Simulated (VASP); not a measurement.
The system is Ca3PbO.

```xyz
5
Lattice="4.8470 0.0000 0.0000 0.0000 4.8470 0.0000 0.0000 0.0000 4.8470" Properties=species:S:1:pos:R:3 pbc="T T T"
Pb    0.0000    0.0000    0.0000
Ca    2.4235    2.4235    0.0000
Ca    2.4235    0.0000    2.4235
Ca    0.0000    2.4235    2.4235
O     2.4235    2.4235    2.4235
```

Base run:

```yaml
Program: VASP 6.6.1
Functional: PBE
Potentials_or_basis: VASP PAW PBE potentials, release 64 (Pb_d, Ca_sv, O)
Cutoff: 520 eV
k_mesh: 6 × 6 × 6
Occupations: fermi-dirac, width 0.05 eV
Spin: no spin polarisation
```

Its results: pressure 1.0 GPa.

Task: The run is repeated on the same cell with these changes: functional from PBE to rSCAN. What comes out?

Result: Pressure -0.3 GPa.

Caveats: the PAW data sets were made with another functional, which shifts forces and pressure a little (some runs).

Of two timed runs behind this, the shorter took 4.5 min of wall time and the longer 7 min, on one MPI rank of Intel Xeon 6975P-C (Granite Rapids) or Intel Xeon Platinum 8259CL (Skylake/Cascade Lake). Shared hosts.
